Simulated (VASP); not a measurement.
# ZrSe2: band edges, masses and strain, part 11 of 11

The runs below take ZrSe2 at its given cell and follow the band edges through several levels. The start is a cell from a database of measured crystal structures.

VASP 6.6.1, plane waves and PAW; the level of theory is named at each step.

So far, least gap on mesh and path (eV): step 3 (bands on a dense mesh) 0.299; step 14 (k-mesh 8×8×6, points per path segment 16, strain along x -0.5 %) 0.271; step 20 (k-mesh 8×8×6, points per path segment 16, strain along y 0.5 %) 0.302; step 22 (k-mesh 8×8×6, points per path segment 16, strain along z -0.5 %) 0.263; step 24 (k-mesh 8×8×6, points per path segment 16, strain along z 0.5 %) 0.326.

The database entry behind the starting cell differs from later determinations by our own check (c about 0.8 % long), so it need not match the best structure at ambient conditions.

## Step 27: Bands with HSE06

This step: HSE06; plane waves and PAW (Zr_sv, Se) (VASP 6.6.1).

A quarter of screened exact exchange corrects much of the semilocal gap error; its cost forces a coarser mesh.

INCAR

```
SYSTEM = ZrSe2
PREC = Accurate
ENCUT = 400
EDIFF = 1E-06
NELM = 100
ISMEAR = 0
SIGMA = 0.02
LREAL = .FALSE.
ALGO = Normal
LHFCALC = .TRUE.
AEXX = 0.25
GGA = PE
HFSCREEN = 0.2
LASPH = .TRUE.
NBANDS = 18
PRECFOCK = Fast
LORBIT = 11
LWAVE = .FALSE.
LCHARG = .FALSE.
KPAR = 4
ISIF = 2
```

POSCAR

```
ZrSe2
1.0
    3.7980000000      0.0000000000      0.0000000000
   -1.8990000000      3.2891640000      0.0000000000
    0.0000000000      0.0000000000      6.1920000000
Zr Se
1 2
Direct
    0.0000000000      0.0000000000      0.0000000000
    0.3333330000      0.6666670000      0.2546983659
    0.6666670000      0.3333330000      0.7453016341
```

KPOINTS

```
Automatic mesh
0
Gamma
4 4 4
0 0 0
```

KPOINTS_OPT

```
Line mode
8
Line-mode
Reciprocal
  0.00000000   0.00000000   0.00000000 GAMMA
  0.50000000   0.00000000   0.00000000 M

  0.50000000   0.00000000   0.00000000 M
  0.33333333   0.33333333   0.00000000 K

  0.33333333   0.33333333   0.00000000 K
  0.00000000   0.00000000   0.00000000 GAMMA

  0.00000000   0.00000000   0.00000000 GAMMA
  0.00000000   0.00000000   0.50000000 A

  0.00000000   0.00000000   0.50000000 A
  0.50000000   0.00000000   0.50000000 L

  0.50000000   0.00000000   0.50000000 L
  0.33333333   0.33333333   0.50000000 H

  0.33333333   0.33333333   0.50000000 H
  0.00000000   0.00000000   0.50000000 A

  0.50000000   0.00000000   0.50000000 L
  0.50000000   0.00000000   0.00000000 M

  0.33333333   0.33333333   0.00000000 K
  0.33333333   0.33333333   0.50000000 H
```

The projector-augmented-wave data sets are Zr_sv and Se (PBE family, release 64).

The WAVECAR or CHGCAR of an earlier step is read.

Launch:

```bash
mpirun -np 4 vasp_std
```

What it wrote:

```text
[banner, memory and clock lines left out]
running    4 mpi-ranks, on    1 nodes
 distrk:  each k-point on    1 cores,    4 groups
 distr:  one band on    1 cores,    1 groups

 POSCAR found type information on POSCAR ZrSe
 POSCAR found :  2 types and       3 ions
 LDA part: xc-table for (Slater+PW92), standard interpolation
 found WAVECAR, reading the header
 POSCAR, INCAR and KPOINTS ok, starting setup
 FFT: planning ... GRIDC
 FFT: planning ... GRID_SOFT
 FFT: planning ... GRID
 reading WAVECAR
 the WAVECAR file was read successfully
 initial charge from wavefunction
 entering main loop
       N       E                     dE             d eps       ncg     rms          rms(c)
DAV:   1    -0.233630366966E+02   -0.23363E+02   -0.11962E+00   488   0.620E+00    0.290E+00
DAV:   2    -0.233223247333E+02    0.40712E-01   -0.97941E-02   478   0.235E+00    0.175E+00
DAV:   3    -0.233228797625E+02   -0.55503E-03   -0.40595E-02   548   0.108E+00    0.107E+00
DAV:   4    -0.233226031884E+02    0.27657E-03   -0.29815E-03   606   0.365E-01    0.590E-01
DAV:   5    -0.233220975516E+02    0.50564E-03   -0.18942E-03   516   0.224E-01    0.299E-01
DAV:   6    -0.233221199721E+02   -0.22421E-04   -0.32476E-04   534   0.926E-02    0.150E-01
DAV:   7    -0.233220905119E+02    0.29460E-04   -0.42425E-05   524   0.415E-02    0.841E-02
DAV:   8    -0.233220884533E+02    0.20586E-05   -0.15225E-05   580   0.235E-02    0.443E-02
DAV:   9    -0.233220881216E+02    0.33170E-06   -0.18922E-06   448   0.114E-02
   1 F= -.23322088E+02 E0= -.23322088E+02  d E =-.240353E-16
 Start KPOINTS_OPT (optional k-point list driver)
k-point batch [1-13\72]
       N       E                     dE             ncg
DAV:   1    -0.113337727449E+04   -0.74532E+04      468
DAV:   2    -0.342608384715E+04   -0.22927E+04      612
DAV:   3    -0.362415176412E+04   -0.19807E+03      760
DAV:   4    -0.363025136113E+04   -0.60996E+01      638
DAV:   5    -0.363044212115E+04   -0.19076E+00      724
DAV:   6    -0.363044841467E+04   -0.62935E-02      720
DAV:   7    -0.363044854660E+04   -0.13193E-03      710
DAV:   8    -0.363044854929E+04   -0.26881E-05      534
DAV:   9    -0.363044854938E+04   -0.90259E-07      492
[...]
k-point batch [66-72\72]
       N       E                     dE             ncg
DAV:   1     0.355611001292E+04   -0.61256E+04      260
DAV:   2     0.244415509896E+04   -0.11120E+04      290
DAV:   3     0.235424291488E+04   -0.89912E+02      398
DAV:   4     0.235112398030E+04   -0.31189E+01      342
DAV:   5     0.235103493232E+04   -0.89048E-01      360
DAV:   6     0.235103254286E+04   -0.23895E-02      350
DAV:   7     0.235103249032E+04   -0.52545E-04      382
DAV:   8     0.235103248913E+04   -0.11843E-05      278
DAV:   9     0.235103248909E+04   -0.41425E-07      244
```

Wall time 8.3 min (4 MPI ranks of Intel Xeon 6975P-C (Granite Rapids), shared host); peak memory 1.1 GiB.

Parts of OUTCAR (step 27):

```text
   k-points           NKPTS =     13   k-points in BZ     NKDIM =     64   number of bands    NBANDS=     18

   NELECT =      24.0000    total number of electrons

  exchange ACFDT corr.  =         0.00000000  see jH, gK, PRB 81, 115126

 E-fermi :   3.9553

 k-point     1 :       0.0000    0.0000    0.0000
  band No.  band energies     occupation
    ...
      8       0.8550      2.00000
      9       0.8551      2.00000
     10       3.7640      2.00000
     11       3.7640      2.00000
     12       3.8464      2.00000
     13       5.6313      0.00000
     14       5.6313      0.00000
     15       6.1323      0.00000
     16       8.8363      0.00000
     17       8.8363      0.00000
    ...

  Total       -0.1347151     -0.1347151     -0.2377631     -0.0000000     -0.0000000      0.0000000
  in kB       -2.7903300     -2.7903292     -4.9247425     -0.0000000     -0.0000000      0.0000000
  external PRESSURE =      -3.5018005 kB  Pullay stress =       0.0000000 kB

 POSITION                                       TOTAL-FORCE (eV/Angst)
 -----------------------------------------------------------------------------------
      0.00000      0.00000      0.00000        -0.000000      0.000000      0.000000
     -0.00000      2.19278      1.57709        -0.000000      0.000000     -0.306385
      1.89900      1.09639      4.61491         0.000000      0.000000      0.306385
 -----------------------------------------------------------------------------------
    total drift:                               -0.000000      0.000001      0.000000

  FREE ENERGIE OF THE ION-ELECTRON SYSTEM (eV)
  ---------------------------------------------------
  free  energy   TOTEN  =       -23.3220881216 eV

  energy  without entropy=      -23.3220881216  energy(sigma->0) =      -23.32208812

[... 7 parts as in an earlier step ...]

[... 9 further parts left out ...]
```

The k-mesh is coarse for exact exchange; levels may shift by about 0.1 eV on a finer one. The PAW data sets were made with PBE, which is usual practice but a small mismatch for other functionals.

This step gave:

```
SCF cycles                        : 9
free energy (TOTEN)               : -23.32 eV
Fermi energy                      : 3.955 eV
pressure                          : -0.3502 GPa
least gap on mesh and path        : 0.9514 eV
least direct gap on mesh and path : 1.785 eV
```

Electronic bands along the path, in eV, zero at the valence-band top; v1 is the highest filled band, c1 the lowest empty one:

```tsv
point	v4	v3	v2	v1	c1	c2	c3	c4
Γ	-2.99	-0.08	-0.08	0.00	1.79	1.79	2.29	4.99
0.43 of the way	-2.80	-2.53	-1.05	-0.50	1.61	2.77	2.92	4.81
M	-2.95	-2.78	-2.45	-1.56	1.14	3.42	3.82	5.62
0.43 of the way	-2.83	-2.77	-2.48	-2.13	1.87	3.36	3.62	5.10
K	-3.94	-2.60	-2.60	-2.04	2.53	3.43	3.43	4.81
0.43 of the way	-3.60	-2.73	-2.28	-1.11	2.04	2.84	3.63	4.30
Γ	-2.99	-0.08	-0.08	0.00	1.79	1.79	2.29	4.99
0.43 of the way	-2.97	-0.87	-0.16	-0.16	1.77	1.77	2.54	5.16
A	-2.93	-2.31	-0.28	-0.28	1.75	1.75	2.71	5.44
0.43 of the way	-2.80	-2.27	-1.21	-1.07	1.59	2.83	3.47	4.29
L	-2.99	-2.84	-1.20	-1.14	0.95	3.41	3.80	5.22
0.43 of the way	-2.96	-2.81	-2.01	-1.45	1.56	3.37	3.56	4.94
H	-3.73	-2.73	-2.26	-2.26	2.61	2.99	2.99	5.67
0.57 of the way	-2.88	-2.12	-1.70	-1.15	2.17	2.31	3.72	4.37
A	-2.93	-2.31	-0.28	-0.28	1.75	1.75	2.71	5.44
jump to L	-2.99	-2.84	-1.20	-1.14	0.95	3.41	3.80	5.22
0.57 of the way	-2.87	-2.86	-1.87	-1.41	1.09	3.42	3.81	5.59
M	-2.95	-2.78	-2.45	-1.56	1.14	3.42	3.82	5.62
jump to K	-3.94	-2.60	-2.60	-2.04	2.53	3.43	3.43	4.81
0.43 of the way	-4.03	-2.46	-2.46	-2.27	2.57	3.24	3.24	5.13
H	-3.73	-2.73	-2.26	-2.26	2.61	2.99	2.99	5.67
```

Of the projections kept (Zr, Se), the largest for each band there; the rest of the weight can lie on other orbitals:

```tsv
point	v4	v3	v2	v1	c1	c2	c3	c4
Γ	Se 0.55	Se 0.98	Se 0.98	Se 0.99	Zr 0.95	Zr 0.95	Zr 0.87	Zr 0.58
M	Se 0.64	Se 0.58	Se 0.94	Se 0.95	Zr 0.78	Zr 0.99	Zr 0.95	Zr 0.81
K	Se 0.71	Se 0.76	Se 0.76	Se 0.92	Zr 0.94	Zr 0.79	Zr 0.79	Zr 0.82
Γ	Se 0.55	Se 0.98	Se 0.98	Se 0.99	Zr 0.95	Zr 0.95	Zr 0.87	Zr 0.58
A	Se 0.54	Se 0.98	Se 0.98	Se 0.98	Zr 0.95	Zr 0.95	Zr 0.78	Zr 0.57
L	Se 0.61	Se 0.66	Se 0.94	Se 0.95	Zr 0.84	Zr 0.99	Zr 0.95	Zr 0.71
```

The electronic bands as a text plot (rows in eV, shown from -5.2 to 4.3 only):

```
    4.1 |                             +
    3.7 |     ++++++   +++              +++++    ++++    ++++
    3.3 |    ++++++++++++ +          ++++++++++ +    ++  ++++++
    2.9 |   ++           + ++      ++ +       +++      ++      ++
    2.5 | ++        +++   +  + ++++  +        +++++++        ++++
    2.1 |++        +   ++++++++    ++              +++++
    1.7 |++++     +           +++++++++     ++         ++
    1.3 |    +++++                     ++                  ++
    0.9 |                                +++             ++
    0.5 |
    0.1 |**                  **
   -0.3 |***               **********                   *
   -0.7 | ***             *  *  *  ***                 *
   -1.1 |   **           * **         ******        ***
   -1.5 |  * ****      **            *  *  **      * **  ****
   -1.9 |        ******   ***    * **       **   ** *  *
   -2.3 |      ****      *        *   *      ********   *  ******
   -2.7 |   ***************           ******* ******     * ******
   -3.0 |***   *****   ** ************  ******      *********
   -3.4 |  ******** * *******      **         * *      *   **
   -3.8 |          *******        ******       *    *******  ****
   -4.2 |    *       **** *      *    ***************        ****
   -4.6 |   * *    **      **           *    *   **
   -5.0 |***   ****          ****        ****            ****
         Γ      M    K        Γ   A       L    H       A|L M|K  H
```

Force by atom:

```tsv
atom	x (eV/Å)	y (eV/Å)	z (eV/Å)	size
Zr1	0.000	0.000	0.000	0.000
Se2	0.000	0.000	-0.306	0.306
Se3	0.000	0.000	0.306	0.306
```

At this level the gap is 0.95 eV. Forces of up to 0.31 eV/Å remain, so this geometry is not at rest at this level.

## Step 28: Outcome

| Item | Value |
| --- | --- |
| gap, PBE | 0.299 eV |
| gap with spin-orbit coupling | 0.161 eV |
| gap, HSE06 without spin-orbit coupling | 0.951 eV |
| electron masses, over edge bands and x, y, z, with spin-orbit coupling | 0.28 to 0.95 electron masses |
| hole masses, over edge bands and x, y, z, with spin-orbit coupling | 0.15 to 2.0 electron masses |
| mean electronic dielectric constant | 13.5 |

In this P-3m1 structure, which need not be the stable phase, the PBE gap is 0.30 eV and indirect; the smallest direct gap is 1.04 eV. Spin-orbit coupling changes the gap by -0.14 eV. HSE06, on a coarser mesh, gives 0.95 eV, 0.65 eV more. The two step lengths give masses within 9 % of each other, so the edges are near parabolic along x, y and z; other directions were not tested. An edge lies off the Cartesian axes of reciprocal space, where x, y and z need not be principal axes, so masses along them can mix longitudinal and transverse values. Stretching all axes by 0.5 % moves the gap by +59 meV. Where a small direct gap sets a mass, a semilocal functional that makes the gap too small makes the mass too light; phonons, excitons and temperature are left out.

Computed beside measured:

| quantity | measured | PBE | PBE, spin-orbit coupling | HSE06 |
| --- | --- | --- | --- | --- |
| band gap (least gap) (eV) | 1.2 | 0.30 (-0.90 eV) | 0.16 (-1.04 eV) | 0.95 (-0.25 eV) |

Cost of the run behind each value, in core time: PBE 2.3 min, PBE, spin-orbit coupling 5.2 min, HSE06 33 min.

Measured values from arxiv:2210.12074 (2022).

How well it matches: For the band gap, of the levels listed nearest comes HSE06 (-0.25 eV, fair agreement) and farthest PBE, spin-orbit coupling (-1.04 eV, a clear miss). Zero-point and thermal motion shift the measured gap.

[Lines on the potential files, build, host, timing and source positions are cut from VASP's logs without a mark.]

[Logs are printed without paths, hosts, clocks, repeated set-up lines and the standing remarks that a program may print on its own settings, such as how far it seeks lower states.]

[Hosts, paths, dates, database ids (printed as entryN), source tags and the programs' standing remarks are cut or masked in the printed files.]

[In band tables of VASP the shares of atoms and orbitals are scaled to a sum of 1 inside the atoms' spheres.]
